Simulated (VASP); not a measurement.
# Moments of MgV2O4 (Magnesiocoulsonite) against U

How do the moments of MgV2O4 (Magnesiocoulsonite) change with U? The starting structure is a measured crystal structure from the Crystallography Open Database. The reference starts from antiferromagnetic moments, in one pattern that fits into this cell.

Main program and level: VASP 6.6.1; Kohn-Sham DFT with plane waves and PAW; PBEsol, PBEsol+U (V d 2 eV), PBEsol+U (V d 4 eV) and PBEsol+U (V d 6 eV).

## 1. Starting point

It takes space group Fd-3m (No. 227, cubic). The conventional cell has a = 8.420 Å, b = 8.420 Å, c = 8.420 Å, α = 90.00°, β = 90.00°, γ = 90.00°. Nearest to V lie 6 O at 2.03 Å. Mg has 4 O at 1.95 Å nearest. Nearest to O lie 1 Mg at 1.95 Å and 3 V at 2.03 Å. Farther neighbours and most contacts between anions are not listed.

Structure file:

```
V Mg O
1.0
     0.00000    4.21000    4.21000
     4.21000    0.00000    4.21000
     4.21000    4.21000    0.00000
V Mg O
4 2 8
Direct
  0.12500 0.62500 0.12500
  0.12500 0.12500 0.62500
  0.62500 0.12500 0.12500
  0.12500 0.12500 0.12500
  0.75000 0.75000 0.75000
  0.50000 0.50000 0.50000
  0.36600 0.36600 0.90200
  0.88400 0.34800 0.88400
  0.36600 0.36600 0.36600
  0.34800 0.88400 0.88400
  0.36600 0.90200 0.36600
  0.88400 0.88400 0.34800
  0.90200 0.36600 0.36600
  0.88400 0.88400 0.88400
```

## 2. Run with PBEsol

PBEsol restores the gradient expansion of exchange and is tuned for the cells of solids.

Contents of INCAR:

```
SYSTEM = MgV2O4
PREC = Accurate
ENCUT = 480
EDIFF = 1E-06
NELM = 150
ISMEAR = 1
SIGMA = 0.15
LREAL = .FALSE.
ALGO = Normal
GGA = PS
NBANDS = 73
ISPIN = 2
MAGMOM = 2 -2 2 -2 0 0 0 0 0 0 0 0 0 0
LMAXMIX = 4
LORBIT = 11
LWAVE = .FALSE.
LCHARG = .FALSE.
KPAR = 8
```

Contents of POSCAR:

```
MgV2O4
1.0
    0.0000000000      4.2100000000      4.2100000000
    4.2100000000      0.0000000000      4.2100000000
    4.2100000000      4.2100000000      0.0000000000
V Mg O
4 2 8
Direct
    0.1250000000      0.6250000000      0.1250000000
    0.1250000000      0.1250000000      0.6250000000
    0.6250000000      0.1250000000      0.1250000000
    0.1250000000      0.1250000000      0.1250000000
    0.7500000000      0.7500000000      0.7500000000
    0.5000000000      0.5000000000      0.5000000000
    0.3660000000      0.3660000000      0.9020000000
    0.8840000000      0.3480000000      0.8840000000
    0.3660000000      0.3660000000      0.3660000000
    0.3480000000      0.8840000000      0.8840000000
    0.3660000000      0.9020000000      0.3660000000
    0.8840000000      0.8840000000      0.3480000000
    0.9020000000      0.3660000000      0.3660000000
    0.8840000000      0.8840000000      0.8840000000
```

Contents of KPOINTS:

```
Automatic mesh
0
Gamma
6 6 6
0 0 0
```

Potentials, in the order of the species: V_sv, Mg and O (PBE family, release 64).

The run is started by

```
> mpirun -np 8 vasp_std
```

What it wrote:

```text
[banner, memory and clock lines left out]
running    8 mpi-ranks, on    1 nodes
 distrk:  each k-point on    1 cores,    8 groups
 distr:  one band on    1 cores,    1 groups

 POSCAR found type information on POSCAR V MgO
 POSCAR found :  3 types and      14 ions
|                                                                             |
|           W    W    AA    RRRRR   N    N  II  N    N   GGGG   !!!           |
|           W    W   A  A   R    R  NN   N  II  NN   N  G    G  !!!           |
|           W    W  A    A  R    R  N N  N  II  N N  N  G       !!!           |
|           W WW W  AAAAAA  RRRRR   N  N N  II  N  N N  G  GGG   !            |
|           WW  WW  A    A  R   R   N   NN  II  N   NN  G    G                |
|           W    W  A    A  R    R  N    N  II  N    N   GGGG   !!!           |
|                                                                             |
|     For optimal performance we recommend to set                             |
|       NCORE = 2 up to number-of-cores-per-socket                            |
|     NCORE specifies how many cores store one orbital (NPAR=cpu/NCORE).      |
|     This setting can greatly improve the performance of VASP for DFT.       |
|     The default, NCORE=1 might be grossly inefficient on modern             |
|     multi-core architectures or massively parallel machines. Do your        |
|     Unfortunately you need to use the default for GW and RPA                |
|     calculations (for HF NCORE is supported but not extensively tested      |
|     yet).                                                                   |
|                                                                             |

|                                                                             |
|               ----> ADVICE to this user running VASP <----                  |
|                                                                             |
|     You enforced a specific xc type in the INCAR file but a different       |
|     [... a line on the potential file left out ...]
|     I HOPE YOU KNOW WHAT YOU ARE DOING!                                     |
|                                                                             |

 LDA part: xc-table for (Slater+PW92), standard interpolation
 POSCAR, INCAR and KPOINTS ok, starting setup
 FFT: planning ... GRIDC
 FFT: planning ... GRID_SOFT
 FFT: planning ... GRID
 WAVECAR not read
 entering main loop
       N       E                     dE             d eps       ncg     rms          rms(c)
DAV:   1     0.131402908355E+04    0.13140E+04   -0.55511E+04  9008   0.142E+03
DAV:   2    -0.191953460600E+02   -0.13332E+04   -0.12591E+04  9260   0.461E+02
DAV:   3    -0.138079445997E+03   -0.11888E+03   -0.11667E+03  9834   0.149E+02
DAV:   4    -0.140724725611E+03   -0.26453E+01   -0.26160E+01  9995   0.230E+01
DAV:   5    -0.140769646830E+03   -0.44921E-01   -0.44883E-01 10239   0.281E+00    0.523E+01
DAV:   6    -0.120509662611E+03    0.20260E+02   -0.13139E+02 10809   0.622E+01    0.207E+01
DAV:   7    -0.118203461371E+03    0.23062E+01   -0.23421E+01  9233   0.367E+01    0.202E+01
DAV:   8    -0.117933339508E+03    0.27012E+00   -0.20605E+00  9748   0.657E+00    0.114E+01
DAV:   9    -0.117794820662E+03    0.13852E+00   -0.12622E+00 10209   0.698E+00    0.312E+00
DAV:  10    -0.117731471903E+03    0.63349E-01   -0.19901E-01  8985   0.309E+00    0.114E+00
DAV:  11    -0.117727569686E+03    0.39022E-02   -0.21965E-02  9048   0.624E-01    0.934E-01
DAV:  12    -0.117721330710E+03    0.62390E-02   -0.80390E-03 11353   0.535E-01    0.477E-01
DAV:  13    -0.117720338531E+03    0.99218E-03   -0.41818E-03 10986   0.379E-01    0.194E-01
DAV:  14    -0.117720367891E+03   -0.29360E-04   -0.66705E-04  9407   0.106E-01    0.982E-02
DAV:  15    -0.117720334072E+03    0.33819E-04   -0.79739E-05  9427   0.486E-02    0.519E-02
DAV:  16    -0.117720342968E+03   -0.88957E-05   -0.13129E-04  9319   0.432E-02    0.212E-02
DAV:  17    -0.117720347972E+03   -0.50043E-05   -0.12682E-05  9483   0.225E-02    0.243E-02
DAV:  18    -0.117720349158E+03   -0.11855E-05   -0.57832E-06  8111   0.163E-02    0.821E-03
DAV:  19    -0.117720348657E+03    0.50041E-06   -0.16516E-06  6272   0.749E-03
   1 F= -.11772035E+03 E0= -.11772478E+03  d E =0.133003E-01  mag=    -0.0000
```

Elapsed: 2 min, on 8 MPI ranks of Intel Xeon 6975P-C (Granite Rapids), shared host; peak memory 5.4 GiB; 16 min of CPU time.

Lines that name or quote the potential files are left out of all logs, and their timing lines are given in words.

From OUTCAR (step 2):

```text
ion  position               nearest neighbor table
   1  0.125  0.625  0.125-   7 2.03   9 2.03  10 2.03  12 2.03  13 2.03  14 2.03
   2  0.125  0.125  0.625-   8 2.03   9 2.03  10 2.03  11 2.03  13 2.03  14 2.03
   3  0.625  0.125  0.125-   7 2.03   8 2.03   9 2.03  11 2.03  12 2.03  14 2.03
   4  0.125  0.125  0.125-   7 2.03   8 2.03  10 2.03  11 2.03  12 2.03  13 2.03
   5  0.750  0.750  0.750-   8 1.95  10 1.95  12 1.95  14 1.95   6 3.65   6 3.65   6 3.65   6 3.65

  LATTYP: Found a face centered cubic cell.
 ALAT       =     8.4200000000

 Subroutine GETGRP returns: Found 48 space group operations
 (whereof 24 operations were pure point group operations)

The static configuration has the point symmetry T_d .
 The point group associated with its full space group is O_h .

 Found     30 irreducible k-points:

   k-points           NKPTS =     30   k-points in BZ     NKDIM =     30   number of bands    NBANDS=     73

   dimension x,y,z NGX =    48 NGY =   48 NGZ =   48
   dimension x,y,z NGXF=    96 NGYF=   96 NGZF=   96

   ENCUT  =  480.0 eV  35.28 Ry    5.94 a.u.  10.64 10.64 10.64*2*pi/ulx,y,z

   NELECT =     104.0000    total number of electrons

 k-points in reciprocal lattice and weights: Automatic mesh
   0.00000000  0.00000000  0.00000000       0.005
   0.16666667  0.00000000  0.00000000       0.037
   0.33333333  0.00000000  0.00000000       0.037
   0.50000000  0.00000000  0.00000000       0.019
   0.16666667  0.16666667  0.00000000       0.009
   0.00000000  0.16666667  0.16666667       0.019
   0.33333333  0.16666667  0.00000000       0.037
   0.00000000  0.33333333  0.16666667       0.074
   0.50000000  0.16666667  0.00000000       0.037
[...]
0.16666667 -0.33333333  0.50000000       0.019
   0.50000000  0.16666667 -0.33333333       0.019

 average (electrostatic) potential at core
       1 -74.3567       2 -74.3567       3 -74.3567       4 -74.3567       5 -34.0699
       6 -34.0699       7 -69.6324       8 -69.6324       9 -69.6324      10 -69.6324
      11 -69.6324      12 -69.6324      13 -69.6324      14 -69.6324

 E-fermi :   6.6041

 spin component 1
 k-point     1 :       0.0000    0.0000    0.0000
  band No.  band energies     occupation
    ...
     48       3.3031      1.00000
     49       5.4604      1.00000
     50       5.5295      1.00000
     51       6.0472      1.00000
     52       6.3430      1.01680
     53       6.7726     -0.03363
     54       7.0703     -0.00005
     55       7.4337     -0.00000
     56       8.0262     -0.00000
     57       8.3991     -0.00000
    ...

 k-point     2 :       0.1667    0.0000    0.0000
  band No.  band energies     occupation
    ...
     48       3.2426      1.00000
     49       5.6567      1.00000
     50       5.7102      1.00000
     51       6.1094      1.00002
     52       6.3713      1.02528
     53       6.7645     -0.03089
     54       7.0074     -0.00048
     55       7.4511     -0.00000
     56       7.9861     -0.00000
     57       8.3791     -0.00000
    ...

 k-point     3 :       0.3333    0.0000    0.0000
  band No.  band energies     occupation
    ...
     48       3.1479      1.00000
     49       6.0539      1.00000
     50       6.0643      1.00000
     51       6.2368      1.00145
     52       6.4071      1.03439
     53       6.7094      0.03943
     54       6.8290     -0.02767
     55       7.4624     -0.00000
     56       7.9228     -0.00000
     57       8.3370     -0.00000
    ...

 k-point     4 :       0.5000    0.0000    0.0000
  band No.  band energies     occupation
    ...
     48       3.0956      1.00000
     49       6.2629      1.00298
     50       6.2743      1.00400
     51       6.3534      1.01980
     52       6.4573      1.02275
     53       6.6257      0.37956
     54       6.6308      0.35209
     55       7.4590     -0.00000
     56       7.9060     -0.00000
     57       8.3225     -0.00000
    ...

 k-point     5 :       0.1667    0.1667    0.0000
  band No.  band energies     occupation
    ...
     48       3.1750      1.00000
     49       5.5778      1.00000
     50       5.7775      1.00000
     51       6.1736      1.00019
     52       6.4052      1.03409
     53       6.8373     -0.02515
     54       7.0716     -0.00005
     55       7.3947     -0.00000
     56       7.9908     -0.00000
     57       8.3303     -0.00000
    ...

 k-point     6 :       0.0000    0.1667    0.1667
  band No.  band energies     occupation
    ...
     48       3.1851      1.00000
     49       5.6866      1.00000
     50       5.7442      1.00000
     51       6.1420      1.00006
     52       6.3643      1.02312
     53       6.7642     -0.03076
     54       7.0151     -0.00037
     55       7.5525     -0.00000
     56       8.0045     -0.00000
     57       8.3834     -0.00000
    ...

  Total       -7.8241792     -7.8241792     -4.1775445      0.0000000     -0.0000000      0.0000000
  in kB      -83.9988013    -83.9988013    -44.8492709      0.0000000     -0.0000000      0.0000000
  external PRESSURE =     -70.9489579 kB  Pullay stress =       0.0000000 kB

  energy-cutoff  :      480.00
  volume of cell :      149.24
      direct lattice vectors                 reciprocal lattice vectors
     0.000000000  4.210000000  4.210000000    -0.118764846  0.118764846  0.118764846
     4.210000000  0.000000000  4.210000000     0.118764846 -0.118764846  0.118764846
     4.210000000  4.210000000  0.000000000     0.118764846  0.118764846 -0.118764846

 POSITION                                       TOTAL-FORCE (eV/Angst)
 -----------------------------------------------------------------------------------
      3.15750      1.05250      3.15750         0.000000      0.000000     -0.000000
      3.15750      3.15750      1.05250         0.000000      0.000000     -0.000000
      1.05250      3.15750      3.15750         0.000000      0.000000     -0.000000
      1.05250      1.05250      1.05250         0.000000      0.000000     -0.000000
      6.31500      6.31500      6.31500         0.000000      0.000000     -0.000000
      4.21000      4.21000      4.21000         0.000000      0.000000     -0.000000
      5.33828      5.33828      3.08172         0.264386      0.264386     -0.094045
      5.18672      7.44328      5.18672        -0.264386      0.264386     -0.094045
      3.08172      3.08172      3.08172        -0.264386     -0.264386     -0.094045
      7.44328      5.18672      5.18672         0.264386     -0.264386     -0.094045
      5.33828      3.08172      5.33828         0.264386     -0.264386      0.094045
      5.18672      5.18672      7.44328        -0.264386     -0.264386      0.094045
      3.08172      5.33828      5.33828        -0.264386      0.264386      0.094045
      7.44328      7.44328      7.44328         0.264386      0.264386      0.094045
 -----------------------------------------------------------------------------------
    total drift:                                0.000000      0.000000      0.000000

  FREE ENERGIE OF THE ION-ELECTRON SYSTEM (eV)
  ---------------------------------------------------
  free  energy   TOTEN  =      -117.7203486574 eV

  energy  without entropy=     -117.7336489211  energy(sigma->0) =     -117.72478208

 total charge
# of ion       s       p       d       tot
------------------------------------------
    1        2.231   6.243   2.986  11.459
    2        2.231   6.243   2.986  11.459
    3        2.231   6.243   2.986  11.459
    4        2.231   6.243   2.986  11.459
    5        0.164   0.185   0.080   0.429
    6        0.164   0.185   0.080   0.429
    7        1.554   3.492   0.000   5.046
    8        1.554   3.492   0.000   5.046
    9        1.554   3.492   0.000   5.046
   10        1.554   3.492   0.000   5.046
   11        1.554   3.492   0.000   5.046
   12        1.554   3.492   0.000   5.046
   13        1.554   3.492   0.000   5.046
   14        1.554   3.492   0.000   5.046
--------------------------------------------------
tot         21.683  53.279  12.101  87.064

 magnetization (x)
# of ion       s       p       d       tot
------------------------------------------
    1        0.012   0.013   1.543   1.568
    2       -0.012  -0.013  -1.543  -1.568
    3        0.012   0.013   1.543   1.568
    4       -0.012  -0.013  -1.543  -1.568
    5        0.000   0.000   0.000   0.000
    6        0.000   0.000   0.000   0.000
    7       -0.001  -0.008   0.000  -0.008
    8        0.001   0.008   0.000   0.008
    9       -0.001  -0.008   0.000  -0.008
   10        0.001   0.008   0.000   0.008
   11        0.001   0.008   0.000   0.008
   12       -0.001  -0.008   0.000  -0.008
   13        0.001   0.008   0.000   0.008
   14       -0.001  -0.008   0.000  -0.008
--------------------------------------------------
tot          0.000   0.000   0.000   0.000

[... 4 further parts left out ...]
```

The PAW data sets were made with PBE, which is usual practice but a small mismatch for other functionals. At this level the cell is under a tension of 7.1 GPa, so at these settings it is away from equilibrium. Oxides and halides of V are often magnetic insulators, and a metal at this level, without U or exact exchange, may be an artefact.

PBEsol: the moments inside the V spheres have a mean size of 1.57 μB, and the cell carries 0.00 μB, with no gap.

(Part 1 of 2 ends here.)

[Lines on the potential files, build, host, timing and source positions are cut from VASP's logs without a mark.]

[Logs are printed without paths, hosts, clocks, repeated set-up lines and the standing remarks that a program may print on its own settings, such as how far it seeks lower states.]

[Hosts, paths, dates, database ids (printed as entryN), source tags and the programs' standing remarks are cut or masked in the printed files.]
